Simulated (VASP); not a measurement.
# Li8HfO6 (P6_3cm) in VASP: electric field gradients with r2SCAN

Aim: the electric field gradients of Li8HfO6 with r2SCAN.

All numbers are computed with VASP 6.6.1; they aren't measurements. Logs are shortened: lines on timing, memory, paths and dates and some standing lists are left out, and cuts for length are marked.

**1. The cell of the first run**

Symmetry: P6_3cm, No. 185, hexagonal system. The conventional cell has a = 5.723 Å, b = 5.723 Å, c = 10.911 Å, α = 90.00°, β = 90.00°, γ = 120.00°. Li (site symmetry m) has 4 O at 1.96 to 2.10 Å and 5 Li at 2.18 to 2.63 Å within 2.7 Å. Within 2.8 Å of Li (site symmetry m) lie 4 O at 1.97 to 2.40 Å and 3 Li at 2.18 to 2.63 Å and 1 Hf at 2.75 Å. Within 2.6 Å of Li (site symmetry 3) lie 4 O at 1.97 to 2.12 Å and 3 Li at 2.46 Å. Within 2.6 Å of Hf (site symmetry 3m) lie 4 O at 1.95 to 1.98 Å. O (site symmetry m) has 1 Hf at 1.95 Å and 4 Li at 1.96 to 2.00 Å within 2.6 Å. Within 2.6 Å of O (site symmetry 3) lie 7 Li at 1.97 to 2.12 Å. O (site symmetry 3m) has 1 Hf at 1.98 Å and 6 Li at 2.10 to 2.40 Å within 2.6 Å.

**2. Electric field gradients, r2SCAN**

POSCAR

```
Li8HfO6
1.0
    5.7234943454      0.0000000000      0.0000000000
   -2.8617471727      4.9566915015      0.0000000000
    0.0000000000      0.0000000000     10.9114300000
Li Hf O
16 2 12
Direct
    0.6778560000      0.6778560000      0.2684880000
    0.5907400000      0.5907400000      0.6273500000
    0.4092600000      0.4092600000      0.1273500000
    0.3221440000      0.3221440000      0.7684880000
    0.6666666667      0.3333333333      0.9072630000
    0.6666666667      0.3333333333      0.4072630000
    0.3221440000      0.0000000000      0.2684880000
    0.4092600000      0.0000000000      0.6273500000
    0.5907400000      0.0000000000      0.1273500000
    0.0000000000      0.6778560000      0.7684880000
    0.6778560000      0.0000000000      0.7684880000
    0.0000000000      0.5907400000      0.1273500000
    0.3333333333      0.6666666667      0.4072630000
    0.3333333333      0.6666666667      0.9072630000
    0.0000000000      0.4092600000      0.6273500000
    0.0000000000      0.3221440000      0.2684880000
    0.0000000000      0.0000000000      0.4955650000
    0.0000000000      0.0000000000      0.9955650000
    0.6706050000      0.6706050000      0.4485150000
    0.3293950000      0.3293950000      0.9485150000
    0.6666666667      0.3333333333      0.7129210000
    0.0000000000      0.0000000000      0.6766500000
    0.0000000000      0.0000000000      0.1766500000
    0.6666666667      0.3333333333      0.2129210000
    0.3293950000      0.0000000000      0.4485150000
    0.0000000000      0.6706050000      0.9485150000
    0.6706050000      0.0000000000      0.9485150000
    0.3333333333      0.6666666667      0.2129210000
    0.3333333333      0.6666666667      0.7129210000
    0.0000000000      0.3293950000      0.4485150000
```

INCAR.step1

```
PREC     = Accurate       # precision mode
ENCUT    = 520            # plane-wave cutoff, eV
ISMEAR   = -1             # smearing method
SIGMA    = 0.02           # smearing width, eV
LREAL    = Auto         
LASPH    = T              # aspherical terms in the spheres
NELM     = 100            # most SCF steps
NBANDS   = 91             # bands
GGA      = PE             # functional
ALGO     = Normal         # electronic algorithm
EDIFF    = 1E-4           # SCF threshold, eV
LWAVE    = T              # write WAVECAR
LCHARG   = F              # write CHGCAR
```

INCAR.step2

```
PREC     = Accurate       # precision mode
ENCUT    = 520            # plane-wave cutoff, eV
EDIFF    = 1E-8           # SCF threshold, eV
ISMEAR   = -1             # smearing method
SIGMA    = 0.02           # smearing width, eV
LREAL    = Auto         
LASPH    = T              # aspherical terms in the spheres
NELM     = 100            # most SCF steps
ALGO     = Normal         # electronic algorithm
ISIF     = 2              # what is computed and relaxed
LWAVE    = F              # write WAVECAR
LCHARG   = F              # write CHGCAR
METAGGA  = R2SCAN         # meta-GGA
LMIXTAU  = T            
LEFG     = T            
NBANDS   = 91             # bands
ISTART   = 1
```

KPOINTS

```
Automatic mesh
0
Gamma
  5 5 2
```

Potentials or basis: VASP PAW PBE potentials, release 64 (Li_sv, Hf_pv, O).

The run is started by

```bash
$ cat potpaw_PBE.64/Li_sv/POTCAR potpaw_PBE.64/Hf_pv/POTCAR potpaw_PBE.64/O/POTCAR > POTCAR
$ cp INCAR.step1 INCAR
$ mpirun -np 1 vasp_std > vasp.out
$ cp INCAR.step2 INCAR
$ mpirun -np 1 vasp_std > vasp.out
```

OUTCAR:

```text
PREC = Accurate
   ENCUT = 520
   EDIFF = 1E-8
   ISMEAR = -1
   LREAL = Auto
   LASPH = T
   NELM = 100
   ISIF = 2
   METAGGA = R2SCAN
   ISTART = 1

 ion  position               nearest neighbor table
   1  0.678  0.678  0.268-  19 1.96  24 2.03  28 2.03  23 2.10   3 2.18   6 2.46  13 2.46  17 3.09

   2  0.591  0.591  0.627-  21 1.97  29 1.97  19 2.00   4 2.18  17 2.75
   3  0.409  0.409  0.127-  28 1.97  24 1.97  20 2.00   1 2.18  18 2.75
   4  0.322  0.322  0.768-  20 1.96  29 2.03  21 2.03  22 2.10   2 2.18  14 2.46   5 2.46  18 3.09
[... 17 lines left out ...]
  17  0.000  0.000  0.496-  19 1.95  30 1.95  25 1.95  22 1.98   2 2.75  15 2.75   8 2.75   1 3.09
                            16 3.09   7 3.09
  18  0.000  0.000  0.996-  20 1.95  26 1.95  27 1.95  23 1.98   3 2.75  12 2.75   9 2.75  10 3.09
                             4 3.09  11 3.09
  19  0.671  0.671  0.449-  17 1.95   1 1.96   6 1.97  13 1.97   2 2.00
  20  0.329  0.329  0.949-  18 1.95   4 1.96  14 1.97   5 1.97   3 2.00
  21  0.667  0.333  0.713-  15 1.97   8 1.97   2 1.97  11 2.03  10 2.03   4 2.03   5 2.12
  22  0.000  0.000  0.677-  17 1.98  10 2.10   4 2.10  11 2.10
  23  0.000  0.000  0.177-  18 1.98  16 2.10   1 2.10   7 2.10
  24  0.667  0.333  0.213-   9 1.97  12 1.97   3 1.97  16 2.03   7 2.03   1 2.03   6 2.12
  25  0.329  0.000  0.449-  17 1.95   7 1.96  13 1.97   6 1.97   8 2.00
  26  0.000  0.671  0.949-  18 1.95  10 1.96  14 1.97   5 1.97  12 2.00
  27  0.671  0.000  0.949-  18 1.95  11 1.96   5 1.97  14 1.97   9 2.00
  28  0.333  0.667  0.213-  12 1.97   9 1.97   3 1.97   7 2.03  16 2.03   1 2.03  13 2.12
  29  0.333  0.667  0.713-   8 1.97  15 1.97   2 1.97  10 2.03  11 2.03   4 2.03  14 2.12
  30  0.000  0.329  0.449-  17 1.95  16 1.96   6 1.97  13 1.97  15 2.00

  LATTYP: Found a hexagonal cell.
 ALAT       =     5.7234943454
 C/A-ratio  =     1.9064280213

  Lattice vectors:

 A1 = (   5.7234943454,   0.0000000000,   0.0000000000)
 A2 = (  -2.8617471727,   4.9566915015,   0.0000000000)
 A3 = (   0.0000000000,   0.0000000000,  10.9114300000)

Analysis of symmetry for initial positions (statically):
=====================================================================
 Subroutine PRICEL returns:
 Original cell was already a primitive cell.

 Routine SETGRP: Setting up the symmetry group for a
 hexagonal supercell.

 Subroutine GETGRP returns: Found 12 space group operations
 (whereof  6 operations were pure point group operations)
 out of a pool of 24 trial point group operations.

The static configuration has the point symmetry C_3v.
 The point group associated with its full space group is C_6v.

Analysis of symmetry for dynamics (positions and initial velocities):
=====================================================================
 Subroutine PRICEL returns:
 Original cell was already a primitive cell.

 Routine SETGRP: Setting up the symmetry group for a
 hexagonal supercell.

 Subroutine GETGRP returns: Found 12 space group operations
 (whereof  6 operations were pure point group operations)
 out of a pool of 24 trial point group operations.

The dynamic configuration has the point symmetry C_3v.
 The point group associated with its full space group is C_6v.

 Subroutine INISYM returns: Found 12 space group operations
 (whereof  6 operations are pure point group operations),
 and found     1 'primitive' translations

----------------------------------------------------------------------------------------

                                     Primitive cell

  volume of cell :     309.5529

  direct lattice vectors                    reciprocal lattice vectors
     5.723494345  0.000000000  0.000000000     0.174718439  0.100873738  0.000000000
    -2.861747173  4.956691501  0.000000000     0.000000000  0.201747476  0.000000000
     0.000000000  0.000000000 10.911430000     0.000000000  0.000000000  0.091647016

  length of vectors
     5.723494345  5.723494345 10.911430000     0.201747476  0.201747476  0.091647016

  position of ions in fractional coordinates (direct lattice)
     0.677856000  0.677856000  0.268488000
     0.590740000  0.590740000  0.627350000
     0.409260000  0.409260000  0.127350000
[... 127 lines left out ...]
   PSTRESS=    0.0 pullay stress
   NELECT =     140.0000    total number of electrons
   NUPDOWN=      -1.0000    fix difference up-down
   EMIN   =  10.00;   EMAX   =-10.00  energy-range for DOS
   EFERMI =   0.00;   METHOD = LEGACY
   ISMEAR =    -1;   SIGMA  =   0.02  broadening in eV -4-tet -1-fermi 0-gaus
   EFERMI_NEDOS =   21; number of points for ismear=-14 and -15
   IALGO  =     38    algorithm
   IMIX   =      4    mixing-type and parameters
     AMIX     =   0.40;   BMIX     =  1.00
     AMIX_MAG =   1.60;   BMIX_MAG =  1.00
  volume/ion in A,a.u.               =      10.32        69.63
  Fermi-wavevector in a.u.,A,eV,Ry     =   1.256626  2.374678 21.485067  1.579108
  Thomas-Fermi vector in A             =   2.390324
   LORBIT       =      0    0 simple, 1 ext, 2 COOP (PROOUT), +10 PAW based schemes
   METAGGA = R2SCAN    functional components
   LHFCALC =     F    Hartree Fock is set to
   AEXX    =    0.0000 exact exchange contribution
   IVDW    =     0    specifies the selected vdW correction
   LEPSILON=     F    determine dielectric tensor
   LRPA    =     F    only Hartree local field effects (RPA)
 non-spin polarized calculation
  energy-cutoff  :      520.00
  volume of cell :      309.55
 maximum number of plane-waves:      8381
 NGX is ok and might be reduce to    48
   NGX = 21   NGY = 21   NGZ = 41

 number of electron     139.9999949 magnetization

 Free energy of the ion-electron system (eV)
  ---------------------------------------------------
  ext. energy  EPLUGINS =         0.00000000
  ---------------------------------------------------
  free energy    TOTEN  =      -271.37024597 eV

  energy without entropy =     -271.37024597  energy(sigma->0) =     -271.37024597

 E-fermi :   0.9519     XC(G=0):  -9.9406

 val. band max:        0.4875806699   @ k =   0.0000   0.0000   0.0000
 cond. band min:       5.0376677402   @ k =   0.0000   0.0000   0.0000
 fundamental gap:      4.5500870703
 Fermi energy:         0.9519128781

 k-point     1 :       0.0000    0.0000    0.0000
  band No.  band energies     occupation
      1     -43.8309      2.00000
      2     -43.8294      2.00000
      3     -43.7966      2.00000
      4     -43.7965      2.00000
      5     -43.7961      2.00000
      6     -43.7961      2.00000
[... 839 lines left out ...]
     81       7.4698      0.00000
     82       7.4698      0.00000
 [bands above 82 left out]

------------------------ aborting loop because EDIFF is reached ----------------------------------------

  FORCE on cell =-STRESS in cart. coord.  units (eV):
  Direction    XX          YY          ZZ          XY          YZ          ZX
  --------------------------------------------------------------------------------------
  -------------------------------------------------------------------------------------
  Total       -8.0592894     -8.0592894     -7.7597955      0.0000000     -0.0000000      0.0000000
  in kB      -41.7131046    -41.7131046    -40.1629903      0.0000000     -0.0000000      0.0000000
  external PRESSURE =     -41.1963998 kB  Pullay stress =       0.0000000 kB

 VOLUME and BASIS-vectors are now :
 -----------------------------------------------------------------------------
  energy-cutoff  :      520.00
  volume of cell :      309.55
      direct lattice vectors                 reciprocal lattice vectors
     5.723494345  0.000000000  0.000000000     0.174718439  0.100873738  0.000000000
    -2.861747173  4.956691501  0.000000000     0.000000000  0.201747476  0.000000000
     0.000000000  0.000000000 10.911430000     0.000000000  0.000000000  0.091647016

 POSITION                                       TOTAL-FORCE (eV/Angst)
 -----------------------------------------------------------------------------------
      1.93985      3.35992      2.92959        -0.008283     -0.014347      0.002336
      1.69055      2.92812      6.84529        -0.011890     -0.020594      0.033564
      1.17120      2.02858      1.38957         0.011890      0.020594      0.033564
      0.92189      1.59677      8.38530         0.008283      0.014347      0.002336
      2.86175      1.65223      9.89954        -0.000000      0.000000     -0.032661
      2.86175      1.65223      4.44382        -0.000000      0.000000     -0.032661
[... 22 lines left out ...]
     -0.00000      3.30446      7.77899        -0.000000      0.000000      0.007301
     -0.94265      1.63271      4.89394         0.158538     -0.274597      0.071593
 -----------------------------------------------------------------------------------
    total drift:                                0.000002      0.000003      0.114936

  FREE ENERGIE OF THE ION-ELECTRON SYSTEM (eV)
  ---------------------------------------------------
  free  energy   TOTEN  =      -271.3702459737 eV

  energy  without entropy=     -271.3702459737  energy(sigma->0) =     -271.37024597

 Electric field gradients (V/A^2)
---------------------------------------------------------------------
 ion       V_xx      V_yy      V_zz      V_xy      V_xz      V_yz
---------------------------------------------------------------------
   1      -0.718     0.017     0.701     0.637     0.251     0.435
   2      -1.021     1.392    -0.372     2.090    -0.051    -0.089
   3      -1.021     1.392    -0.372     2.090     0.051     0.089
   4      -0.718     0.017     0.701     0.637    -0.251    -0.435
   5      -0.036    -0.032     0.068     0.003    -0.000    -0.000
   6      -0.036    -0.032     0.068     0.003     0.000     0.000
[... 22 lines left out ...]
  29      -0.129    -0.129     0.258    -0.000     0.000     0.000
  30      -4.432    -6.309    10.741     1.626    -5.092     8.820
---------------------------------------------------------------------

 Electric field gradients after diagonalization (V/A^2)
 (convention: |V_zz| > |V_xx| > |V_yy|)
----------------------------------------------------------------------
 ion       V_xx      V_yy      V_zz     asymmetry (V_yy - V_xx)/ V_zz
----------------------------------------------------------------------
   1       1.070     0.016    -1.086       0.971
   2      -2.228    -0.375     2.603       0.712
   3      -2.228    -0.375     2.603       0.712
   4       1.070     0.016    -1.086       0.971
   5      -0.037    -0.031     0.068       0.097
   6      -0.037    -0.031     0.068       0.097
[... 22 lines left out ...]
  29      -0.129    -0.129     0.258       0.002
  30     -11.841    -3.493    15.335       0.544
----------------------------------------------------------------------

           NMR quadrupolar parameters

 Cq : quadrupolar parameter    Cq=e*Q*V_zz/h
 eta: asymmetry parameters     (V_yy - V_xx)/ V_zz
 Q  : nuclear electric quadrupole moment in mb (millibarn)
----------------------------------------------------------------------
 ion       Cq(MHz)       eta       Q (mb)
----------------------------------------------------------------------
   1      -0.003       0.971       1.000
   2       0.006       0.712       1.000
   3       0.006       0.712       1.000
   4      -0.003       0.971       1.000
   5       0.000       0.097       1.000
   6       0.000       0.097       1.000
[... 22 lines left out ...]
  29       0.001       0.002       1.000
  30       0.037       0.544       1.000
----------------------------------------------------------------------
```

It took 44 min on 1 thread of Intel Xeon Platinum 8488C (Sapphire Rapids), shared host; peak memory 0.64 GiB.

Results:

```yaml
Free_energy: -271.3702 eV
Largest_force: 0.325 eV/Å
Band_gap_on_the_k_mesh: 4.55 eV
Largest_electric_field_gradient_by_atom: Li -1.1, +2.6, +0.1 (each value once); Hf +151.5; O +15.3, +0.3, -3.7 (each value once) V/Å²
```

Forces on the atoms (eV/Å):
```
Li  -0.008 -0.014  0.002
Li  -0.012 -0.021  0.034
Li   0.012  0.021  0.034
Li   0.008  0.014  0.002
Li   0.000  0.000 -0.033
Li   0.000  0.000 -0.033
Li   0.017  0.000  0.002
Li   0.024  0.000  0.034
Li  -0.024  0.000  0.034
Li   0.008 -0.014  0.002
Li  -0.017  0.000  0.002
Li   0.012 -0.021  0.034
Li   0.000  0.000 -0.033
Li   0.000  0.000 -0.033
Li  -0.012  0.021  0.034
Li  -0.008  0.014  0.002
Hf   0.000  0.000 -0.050
Hf   0.000  0.000 -0.050
O    0.159  0.275  0.072
O   -0.159 -0.275  0.072
O    0.000  0.000  0.007
O    0.000  0.000 -0.222
O    0.000  0.000 -0.222
O    0.000  0.000  0.007
O   -0.317  0.000  0.072
O   -0.159  0.275  0.072
O    0.317  0.000  0.072
O    0.000  0.000  0.007
O    0.000  0.000  0.007
O    0.159 -0.275  0.072
```

Electric field gradients, principal values (V/Å²):
```tsv
atom	least	middle	greatest (by size)
1 Li	0.016	1.070	-1.086
2 Li	-0.375	-2.228	2.603
3 Li	-0.375	-2.228	2.603
4 Li	0.016	1.070	-1.086
5 Li	-0.031	-0.037	0.068
6 Li	-0.031	-0.037	0.068
7 Li	0.013	1.068	-1.081
8 Li	-0.375	-2.224	2.600
9 Li	-0.375	-2.224	2.600
10 Li	0.013	1.068	-1.081
11 Li	0.013	1.068	-1.081
12 Li	-0.375	-2.224	2.600
13 Li	-0.031	-0.037	0.068
14 Li	-0.031	-0.037	0.068
15 Li	-0.375	-2.224	2.600
16 Li	0.013	1.068	-1.081
17 Hf	-75.739	-75.740	151.479
18 Hf	-75.739	-75.740	151.479
19 O	-3.494	-11.840	15.334
20 O	-3.494	-11.840	15.334
21 O	-0.129	-0.129	0.258
22 O	1.858	1.859	-3.717
23 O	1.858	1.859	-3.717
24 O	-0.129	-0.129	0.258
25 O	-3.493	-11.841	15.335
26 O	-3.493	-11.841	15.335
27 O	-3.493	-11.841	15.335
28 O	-0.129	-0.129	0.258
29 O	-0.129	-0.129	0.258
30 O	-3.493	-11.841	15.335
```

Caveat: the cutoff is under 1.25 times the usual one of these potentials, so pressure, stress and relaxed cells hold a basis-set (Pulay) error; without QUAD_EFG the Cq values of the log hold for a quadrupole moment of 1 mb, not for the nuclei; the PAW data sets were made with another functional, which shifts forces and pressure a little; spin-orbit coupling is left out, which moves the levels of the heavy elements. A k mesh can miss the band edges.
